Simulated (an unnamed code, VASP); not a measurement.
**O in two plane-wave programs**

Wanted: the spread between two codes on one cell, functional and k mesh. The cell is taken from a series of runs on this material, whose earlier steps may have relaxed, scaled, displaced or heated it; both programs get it as it stands. Other levels of theory on this material are compared in a session of their own.

Main program and level: unnamed code; plane waves, with VASP 6.6.1 beside it; PBE.

## Step 1: Starting point

It takes space group Fd-3m (No. 227, cubic). Conventional cell: a = 4.401 Å, b = 4.401 Å, c = 4.401 Å, α = 90.00°, β = 90.00°, γ = 90.00°. Nearest to O lie 4 O at 1.91 Å.

## Step 2: VASP: zone-centre phonons, PBE

Second derivatives magnify differences that forces hide, and they need a tight electronic threshold.

Lines of VASP's logs that name or quote its potential files are left out.

The input, INCAR:

```
SYSTEM = O
PREC = Accurate
ENCUT = 600
EDIFF = 1E-08
NELM = 120
ISMEAR = 1
SIGMA = 0.15
LREAL = .FALSE.
ALGO = Normal
GGA = PE
NBANDS = 12
LORBIT = 11
LWAVE = .FALSE.
LCHARG = .FALSE.
ISIF = 2
IBRION = 8
LASPH = .TRUE.
GGA_COMPAT = .FALSE.
KPAR = 2
```

The input, POSCAR:

```
O
1.0
    0.0000000000      2.2003423105      2.2003423105
    2.2003423105      0.0000000000      2.2003423105
    2.2003423105      2.2003423105      0.0000000000
O
2
Direct
    0.2500000000      0.2500000000      0.2500000000
    0.0000000000      0.0000000000      1.0000000000
```

The input, KPOINTS:

```
Automatic mesh
0
Gamma
16 16 16
0 0 0
```

The projector-augmented-wave data sets are O (PBE family, release 64).

The run is started by

```bash
$ mpirun -np 2 vasp_std
```

Numbers of over 12 decimals in the logs are rounded to 6 here.

The log of the run:

```text
[banner, memory and clock lines left out]
running    2 mpi-ranks, on    1 nodes
 distrk:  each k-point on    1 cores,    2 groups
 distr:  one band on    1 cores,    1 groups

 POSCAR found type information on POSCAR O
 POSCAR found :  1 types and       2 ions
 LDA part: xc-table for (Slater+PW92), standard interpolation
 POSCAR, INCAR and KPOINTS ok, starting setup
 FFT: planning ... GRIDC
 FFT: planning ... GRID_SOFT
 FFT: planning ... GRID
 WAVECAR not read
 entering main loop
       N       E                     dE             d eps       ncg     rms          rms(c)
DAV:   1     0.425256429865E+02    0.42526E+02   -0.71830E+03  3504   0.106E+03
DAV:   2    -0.468802816489E+01   -0.47214E+02   -0.44867E+02  4452   0.205E+02
DAV:   3    -0.618422429096E+01   -0.14962E+01   -0.14775E+01  3992   0.331E+01
DAV:   4    -0.618871132101E+01   -0.44870E-02   -0.44867E-02  3724   0.222E+00
DAV:   5    -0.618872668432E+01   -0.15363E-04   -0.15363E-04  3972   0.122E-01    0.613E-01
DAV:   6    -0.619016144007E+01   -0.14348E-02   -0.29922E-04  3660   0.221E-01    0.377E-01
DAV:   7    -0.619128559431E+01   -0.11242E-02   -0.90893E-04  3516   0.374E-01    0.267E-02
DAV:   8    -0.619132890663E+01   -0.43312E-04   -0.39459E-05  3608   0.514E-02    0.824E-03
DAV:   9    -0.619133442683E+01   -0.55202E-05   -0.31849E-06  3544   0.178E-02    0.163E-03
DAV:  10    -0.619133457676E+01   -0.14994E-06   -0.42640E-07  3620   0.624E-03    0.650E-04
DAV:  11    -0.619133469062E+01   -0.11386E-06   -0.35625E-08  3660   0.185E-03    0.224E-04
DAV:  12    -0.619133471601E+01   -0.25393E-07   -0.25941E-09  2508   0.540E-04    0.186E-05
DAV:  13    -0.619133471399E+01    0.20157E-08   -0.20665E-10  1772   0.160E-04
   1 F= -.61913347E+01 E0= -.61914603E+01  d E =0.376768E-03
 Linear response reoptimize wavefunctions to high precision
DAV:   1    -0.619133471383E+01    0.16757E-09   -0.59793E-12  1812   0.337E-05
DAV:   2    -0.619133471385E+01   -0.17735E-10   -0.66502E-13  1772   0.846E-06
 Linear response DOF=           1
 Linear response progress:
  Degree of freedom:   1/  1
       N       E                     dE             d eps       ncg     rms          rms(c)
RMM:   1    -0.365113420867E+00   -0.36511E+00    0.44582E-02 26781   0.418E+00
RMM:   2    -0.357857187894E+00    0.72562E-02   -0.40197E-03 23397   0.591E-01    0.469E-01
RMM:   3    -0.356898236679E+00    0.95895E-03   -0.44195E-04 25845   0.173E-01    0.210E-01
RMM:   4    -0.357803100885E+00   -0.90486E-03   -0.23816E-04 25510   0.131E-01    0.108E-02
RMM:   5    -0.358046413245E+00   -0.24331E-03   -0.33324E-06 25480   0.169E-02    0.257E-03
RMM:   6    -0.358055323417E+00   -0.89102E-05   -0.49039E-07 25675   0.229E-03    0.152E-03
RMM:   7    -0.358057791371E+00   -0.24680E-05    0.50917E-07 25807   0.122E-03    0.824E-04
RMM:   8    -0.358061006737E+00   -0.32154E-05   -0.20289E-07 25113   0.918E-04    0.995E-05
RMM:   9    -0.358061237150E+00   -0.23041E-06   -0.15394E-09 24049   0.215E-04    0.272E-05
RMM:  10    -0.358060811484E+00    0.42567E-06    0.52684E-10 26204   0.448E-05    0.669E-06
RMM:  11    -0.358060858371E+00   -0.46888E-07    0.85636E-10 25378   0.101E-05    0.165E-06
RMM:  12    -0.358060866653E+00   -0.82818E-08   -0.71589E-11 21371   0.388E-06    0.464E-07
 first order change of Fermi-energy   0.50618E-04
 force on displaced ion       1 direction 1 :  23.567   0.000   0.000
 Linear response finished
```

From OUTCAR (step 2):

```text
ion  position               nearest neighbor table
   1  0.250  0.250  0.250-   2 1.91   2 1.91   2 1.91   2 1.91
   2  0.000  0.000  0.000-   1 1.91   1 1.91   1 1.91   1 1.91

  LATTYP: Found a face centered cubic cell.
 ALAT       =     4.4006846210

 Subroutine GETGRP returns: Found 48 space group operations
 (whereof 24 operations were pure point group operations)

The static configuration has the point symmetry T_d .
 The point group associated with its full space group is O_h .

 Found    145 irreducible k-points:

   k-points           NKPTS =    145   k-points in BZ     NKDIM =    145   number of bands    NBANDS=     12

   dimension x,y,z NGX =    28 NGY =   28 NGZ =   28
   dimension x,y,z NGXF=    56 NGYF=   56 NGZF=   56

   ENCUT  =  600.0 eV  44.10 Ry    6.64 a.u.   6.21  6.21  6.21*2*pi/ulx,y,z

   NELECT =      12.0000    total number of electrons

 k-points in reciprocal lattice and weights: Automatic mesh
   0.00000000  0.00000000  0.00000000       0.000
   0.06250000  0.00000000  0.00000000       0.002
   0.12500000  0.00000000  0.00000000       0.002
   0.18750000  0.00000000  0.00000000       0.002
   0.25000000  0.00000000  0.00000000       0.002
   0.31250000  0.00000000  0.00000000       0.002
   0.37500000  0.00000000  0.00000000       0.002
   0.43750000  0.00000000  0.00000000       0.002
   0.50000000  0.00000000  0.00000000       0.001
[...]
-0.31250000  0.50000000  0.18750000       0.003
  -0.25000000  0.50000000  0.25000000       0.001

 average (electrostatic) potential at core
       1 -76.6961       2 -76.6961

  Total        0.0041960      0.0041960      0.0041960      0.0000000      0.0000000      0.0000000
  in kB        0.3155340      0.3155340      0.3155340      0.0000000      0.0000000      0.0000000
  external PRESSURE =       0.3155340 kB  Pullay stress =       0.0000000 kB

  energy-cutoff  :      600.00
  volume of cell :       21.31
      direct lattice vectors                 reciprocal lattice vectors
     0.000000000  2.200342310  2.200342310    -0.227237370  0.227237370  0.227237370
     2.200342310  0.000000000  2.200342310     0.227237370 -0.227237370  0.227237370
     2.200342310  2.200342310  0.000000000     0.227237370  0.227237370 -0.227237370

 POSITION                                       TOTAL-FORCE (eV/Angst)
 -----------------------------------------------------------------------------------
      1.10017      1.10017      1.10017        -0.000000     -0.000000     -0.000000
      0.00000      0.00000      0.00000         0.000000      0.000000      0.000000
 -----------------------------------------------------------------------------------
    total drift:                                0.000000      0.000000      0.000000

 Eigenvectors and eigenvalues of the dynamical matrix
 ----------------------------------------------------

   1 f  =    0.000000 THz     0.000000 2PiTHz    0.000000 cm-1     0.000000 meV
             X         Y         Z           dx          dy          dz
      1.100171  1.100171  1.100171     0.000000   -0.707107    0.000000
      0.000000  0.000000  0.000000     0.000000   -0.707107    0.000000

   2 f  =    0.000000 THz     0.000000 2PiTHz    0.000000 cm-1     0.000000 meV
             X         Y         Z           dx          dy          dz
      1.100171  1.100171  1.100171    -0.707107    0.000000    0.000000
      0.000000  0.000000  0.000000    -0.707107    0.000000    0.000000

   3 f  =    0.000000 THz     0.000000 2PiTHz    0.000000 cm-1     0.000000 meV
             X         Y         Z           dx          dy          dz
      1.100171  1.100171  1.100171     0.000000    0.000000   -0.707107
      0.000000  0.000000  0.000000     0.000000    0.000000   -0.707107

   4 f/i=   26.832305 THz   168.592347 2PiTHz  895.029367 cm-1   110.969449 meV
             X         Y         Z           dx          dy          dz
      1.100171  1.100171  1.100171     0.000000    0.707107    0.000000
      0.000000  0.000000  0.000000     0.000000   -0.707107    0.000000

   5 f/i=   26.832305 THz   168.592347 2PiTHz  895.029367 cm-1   110.969449 meV
             X         Y         Z           dx          dy          dz
      1.100171  1.100171  1.100171     0.000000    0.000000   -0.707107
      0.000000  0.000000  0.000000     0.000000    0.000000    0.707107

   6 f/i=   26.832305 THz   168.592347 2PiTHz  895.029367 cm-1   110.969449 meV
             X         Y         Z           dx          dy          dz
      1.100171  1.100171  1.100171    -0.707107    0.000000    0.000000
      0.000000  0.000000  0.000000     0.707107    0.000000    0.000000

 ELASTIC MODULI CONTR FROM IONIC RELAXATION (kBar)
 Direction    XX          YY          ZZ          XY          YZ          ZX
 --------------------------------------------------------------------------------
 XX           0.0000      0.0000      0.0000      0.0000      0.0000      0.0000
 YY           0.0000      0.0000      0.0000      0.0000      0.0000      0.0000
 ZZ           0.0000      0.0000      0.0000      0.0000      0.0000      0.0000
 XY           0.0000      0.0000      0.0000      0.0000      0.0000      0.0000
 YZ           0.0000      0.0000      0.0000      0.0000      0.0000      0.0000
 ZX           0.0000      0.0000      0.0000      0.0000      0.0000      0.0000
 --------------------------------------------------------------------------------
```

## Step 3: unnamed code: zone-centre phonons, PBE

The unnamed code runs on its PAW jth soft_2 files.

The same cell, functional, mesh and smearing now go to the unnamed code, which takes its cutoff from its data sets.

The input, input.yaml:

```yaml
crystal:
  lattice:
    - [0.0, 2.2003423105, 2.2003423105]
    - [2.2003423105, 0.0, 2.2003423105]
    - [2.2003423105, 2.2003423105, 0.0]
  atoms:
    - { symbol: O, position: [0.25, 0.25, 0.25] }
    - { symbol: O, position: [0.0, 0.0, 0.0] }
kpoints:
  mp_grid: { grid: [16, 16, 16] }
hamiltonian:
  xc: pbe
  pseudopotentials: { kind: paw, source: jth }
scf:
  occupations: { method: methfessel_paxton, width: 0.15 }
output:
  eigenvalues: true
phonons:
  method: dfpt
  qmesh: [2, 2, 2]
  temperatures: { t_max: 1000, t_step: 50 }
  qpath:
    path:
      - [[0.0, 0.0, 0.0], [0.5, 0.0, 0.5], [0.625, 0.25, 0.625]]
      - [[0.375, 0.375, 0.75], [0.0, 0.0, 0.0], [0.5, 0.5, 0.5], [0.5, 0.25, 0.75], [0.5, 0.0, 0.5]]
    npoints: 10
```

The run is started by

```bash
$ dft run input.yaml --threads 4 --pin off --max-ram 7168MiB --backend cpu --events-out ev --progress --plain --runs-dir out
```

The log of the run:

```text
Warning: <dir> the checks of this O dataset prove no rule for summing its radial tables, as where they were carried onto another mesh than they were made on, and Gregory's rule is taken, under which a leading mesh point left out moves its sums only by what lay on the interval it spanned. That does not make them correct, and they differ from Quantum ESPRESSO's on this file; a re-export a fraction of a mesh step off can move them. hamiltonian.pseudopotentials.radial_quadrature: simpson_from_first_knot sums it by `pw.x`'s rule; on a PAW file no value gives `pw.x`'s numbers. What more to know: hamiltonian.pseudopotentials.radial_quadrature, in the input reference
Engine: dft, aarch64-unknown-linux-gnu
Pseudopotentials: kind: paw
Pseudopotential: O, paw, valence charge 6, recommended cutoff 1380 eV (normal), O.paw
Functional definition: PBE
  parameter kappa = 0.804
  parameter beta = 0.066725
  exchange = pbe_x(kappa = kappa, mu = beta*pi^2/3)
  correlation = pbe_c(beta = beta)
Crystal: 2 atoms, lattice volume = 21.306 Å³
Basis set: ecut = 1380 eV, 2445 PW (Γ), exchange–correlation on 80×80×80 points (8 copies of the dense FFT grid, shifted against one another)
Bands: 10, of which v1, the nominal top of the filled ones, is band 6 counted from 1 (5 counted from 0)
Symmetry: 48 space group operations
k-points: 145 of 4096
Non-local potential: O, projectors of the file, l = 0: 2, l = 1: 2
PAW form: soft (Blöchl's): semilocal exchange-correlation on the pseudo side does not see the compensation charge
PAW one-centre angular grid: O, 110 points (default); XC on 64 Gauss nodes
Initial density: superposition of atomic densities (chi_scale 0.1, normalization cell)
Initial wavefunctions: pseudopotential atomic-orbital guess
Functional: x = pbe(κ = 0.804, μ = 0.219515), c = pbe(β = 0.066725)
SCF iter   1: F=—  HF=-1126.110144 eV  |F-HF|=—  |Δ(HF+E_count)|=         —  Δρ=1.11e-2  dr2=1.50e-2  ethr=3.10e-3  ⟨swp⟩=5.5  Hψ=10319  notcnv=0
preconditioner: auto → LDOS  [metal: Δε(μ)=0.071 eV  Ē_g=16.006 eV  σ=0.150 eV  W_gap=0.37  n_scr=8 (ndim 8)  ℏωp=27.9 eV  f_vac=0.039  D(μ)=1.37/eV (n_scr^D=14)  β→1.0]
SCF iter   2: F=—  HF=-1126.110344 eV  |F-HF|=—  |Δ(HF+E_count)|=   1.99e-4  S|Δr|=    0.00e0  Δρ=2.98e-3  dr2=1.24e-3  ethr=1.25e-4  ⟨swp⟩=2.5  Hψ=3254  notcnv=0
SCF iter   3: F=—  HF=-1126.110330 eV  |F-HF|=—  |Δ(HF+E_count)|=   1.36e-5  S|Δr|=    0.00e0  Δρ=5.96e-4  dr2=2.09e-5  ethr=1.03e-5  ⟨swp⟩=2.4  Hψ=2333  notcnv=0
SCF iter   4: F=—  HF=-1126.110349 eV  |F-HF|=—  |Δ(HF+E_count)|=   1.84e-5  S|Δr|=    0.00e0  Δρ=6.27e-5  dr2=4.42e-7  ethr=1.74e-7  ⟨swp⟩=2.1  Hψ=2338  notcnv=0
SCF iter   5: F=—  HF=-1126.110350 eV  |F-HF|=—  |Δ(HF+E_count)|=   1.02e-6  S|Δr|=    0.00e0  Δρ=8.84e-6  dr2=7.45e-9  ethr=3.69e-9  ⟨swp⟩=2.1  Hψ=2127  notcnv=0
SCF iter   6: F=-1126.110350 eV  HF=-1126.110350 eV  |F-HF|=2.21e-11  |Δ(HF+E_count)|=   2.90e-9  S|Δr|=    0.00e0  Δρ=3.80e-7  dr2=6.72e-12  ethr=1.00e-12  ⟨swp⟩=5.0  Hψ=7778  notcnv=0
SCF 1 converged in 6 iterations: F = -1126.110350 eV  dr2 = 6.72e-12
  greatest PAW one-centre occupation: 0.791 electrons in one spin orbital (limit 2), on the O atom at site 1 (counted from 0), in its partial waves of l = 0
NSCF: frozen V_eff on 145 k-points
WARN: eigensolver did not converge in 6 slots of this pass, the one above among them; of largest residual over every band (k=23): 1 band(s) unlocked (lowest unlocked band 9, counted from 0; max residual 6.42e-2 eV among the unlocked bands, 6.42e-2 eV over every band); of lowest unlocked band (k=1): band 9
NSCF: frozen V_eff on 349 k-points
DFPT response loops at q = (0, 0, 0) (fractional): preconditioner auto → Kerker (q_TF=auto, 2.479 Å⁻¹) (partly filled bands, converged f_vac=0.074); β = 1.00, the filter's whole step (`scf.mixing.beta` (0.50) is not read by the response loops under this deck's `scf.mixing.preconditioner`; to damp them name `kerker` or `kerker_dos`, under which they read `scf.mixing.beta`, and type it under 1.00, their step now; both keys bind the ground state too); Broyden in place of MSR1
NSCF: frozen V_eff on 2196 k-points
DFPT response loops at q = (0, 0, -0.5) (fractional): mixed as the last ones told, above
NSCF: frozen V_eff on 1242 k-points
DFPT response loops at q = (0, -0.5, -0.5) (fractional): mixed as the last ones told, above
SCF converged after 6 iterations
Stability not checked: this state was not tested for a lower state beside it, because cold or Methfessel-Paxton smearing, or corrected tetrahedra, fill the levels in a way that the test cannot read (fill_not_monotonic; see scf.lower_state_search)
Free energy (F): -1126.110350 eV
Harris-Foulkes:  -1126.110350 eV  (|F-HF|=2.21e-11)
Internal energy: -1126.110726 eV  (E = F + TS)
E sigma→0 (E₀):  -1126.110444 eV
Entropy (-TS):   0.000376 eV (0.188 meV/atom)
Fermi energy:    2.605635 eV
--- Per-component energies (eV) ---
  E_band       = -69.420265
  E_kinetic    = 393.214388
  E_local      = -759.678523  (includes V_loc(G=0)·N_el)
  E_nonlocal   = 112.987745
  E_hartree    = 216.192005
  E_xc         = -155.396131
  E_vxc        = -201.681280  (∫ρ·V_xc dr)
  E_paw        = -298.881795  (= ΣΔE_a)
  E_vpaw       = -46.646623  (= ΣTr[D̂ρ^β])
  E_aug_tail   = -0.000022  (compensation charges beyond the density's cutoff)
  E_ewald      = -634.548393
  E_smearing   = 0.000376  (= −TS)
  E_closure    = 0.000000  (closes the sum)
  Σ components = -1126.110350   (vs F -1126.110350, Δ=0.00e0)
--- Band table (eV; the first three rows and the last of 145) ---
  k-point 0: bands = ["-18.7989", "-10.9928", "-1.1462", "-1.1462", "-1.1462", "1.9763", "1.9763", "1.9763", "12.5028", "26.2997"]
  k-point 1: bands = ["-18.7537", "-11.0778", "-1.1941", "-1.1941", "-1.1865", "2.0182", "2.0311", "2.0311", "12.6312", "25.4063"]
  k-point 2: bands = ["-18.6202", "-11.3223", "-1.3217", "-1.3217", "-1.3107", "2.1561", "2.1781", "2.1781", "12.9880", "24.5075"]
  k-point 144: bands = ["-15.4196", "-15.4196", "-3.4963", "-3.4963", "1.1466", "1.1466", "4.0409", "4.0409", "16.2090", "16.2090"]
--- Phonons (Γ-DFPT): 1 representative perturbation + reference (Σ response iterations 3) ---
  ASR residual: 3.086e-4 → 0.000e0 eV/Å²; symmetrization residual: 1.140e-11 eV/Å²
  ASR residual per site (eV/Å²): 3.09e-4 3.09e-4
  Γ frequencies (cm⁻¹): -903.12 -903.12 -903.12 0.00 0.00 0.00
--- Phonons (arbitrary-q DFPT): 3 irreducible q on the 2×2×2 mesh ---
  q = [0.0000, 0.0000, 0.0000] (star 1, of the zone-centre solve; hermiticity 3.58e-15, symmetrization 4.75e-13): -903.12 -903.12 -903.12 -0.00 -0.00 0.00
  q = [0.0000, 0.0000, -0.5000] (star 4, 1 solved perturbation on 1098 of 4096 k-point pairs; hermiticity 9.40e-12, symmetrization 7.41e-12): -857.65 -857.65 -242.57 -47.64 -47.64 317.14
  q = [0.0000, -0.5000, -0.5000] (star 3, 2 solved perturbations in 970 linear systems a pass and spin channel, the states on 621 of 4096 k-point pairs; hermiticity 3.24e-13, symmetrization 2.49e-13): -630.27 -630.27 -96.61 -96.61 200.99 200.99
  sum rule: each row above includes the acoustic sum rule's correction from the zone centre's row sums; it moved no ω² by more than (2.29 cm⁻¹)²
  mesh force constants: q→R imaginary residual 2.43e-17; ASR residual 3.086e-4 → 0.000e0 eV/Å²; symmetrization residual 8.882e-15 eV/Å²
  interpolated dispersion: 62 rows × 6 modes
  density of states and harmonic sums: on the 24×24×24 q-mesh, interpolated from the force constants of a 2×2×2 supercell (no non-analytic term)
  largest difference from the sums on the solved wave vectors: F 1.53e-1 eV, S 2.43e-4 and C_V 8.83e-5 eV/K
  zero-point energy: 0.030635 eV/cell   skipped modes (ω ≤ 0): 1536, of them read as no rigid motion or as one in doubt: 1533 (3.716e0 modes/cell left out, lowest -903.12 cm⁻¹)   left out of the sums: 6.19e-1 of the cell's modes: C_V's classical limit lies that fraction below 3 k_B per atom; for a crystal, a wire or a layer, F and S can be off by more, and a phonons.interpolated_qmesh denser along its periods is the remedy for the sampling
```

The job ended after 69 s (4 threads of Arm Neoverse V2, shared host).

Reading the cycles: dr2 is the Hartree energy of the density residual (eV), the measure of convergence; HF is the Harris–Foulkes estimate of the energy, which meets the free energy F at convergence.

## Step 4: Side by side

Known differences besides the potentials themselves: VASP's run holds the zone centre alone; the cutoff is 1380 eV in the unnamed code and 600 eV in VASP. Total energies have different zeros and are not compared.

The two programs side by side:

```csv
quantity,unnamed code,VASP,difference
"optical mode 1 to 3 (imaginary, printed as negative) (cm⁻¹)",-903.1,-895.0,-8.1
```

Modes are paired by rising frequency, not by their patterns, so a pair may set unlike modes beside each other; they are those without the splitting of longitudinal modes.

## Step 5: Summary of results

```yaml
r_m_s_difference_of_the_optical_zone_centre_modes_each_program_s_sorted_by_frequency_zone_centre_phonons_pbe: 8.1 cm⁻¹
```

**Reading.** The r.m.s. difference of the optical zone-centre modes, each program's sorted by frequency is 8.1 cm⁻¹ (zone-centre phonons, PBE). 5 further pairs of this series are not shown here. How closely two codes agree says nothing of how well the functional describes the real material.

[Lines on the potential files, build, host, timing and source positions are cut from VASP's logs without a mark.]

[Logs are printed without paths, hosts, clocks, repeated set-up lines and the standing remarks that a program may print on its own settings, such as how far it seeks lower states.]

[Hosts, paths, dates, database ids (printed as entryN), source tags and the programs' standing remarks are cut or masked in the printed files.]

[VASP runs that did not converge can be left out without a line of their own.]
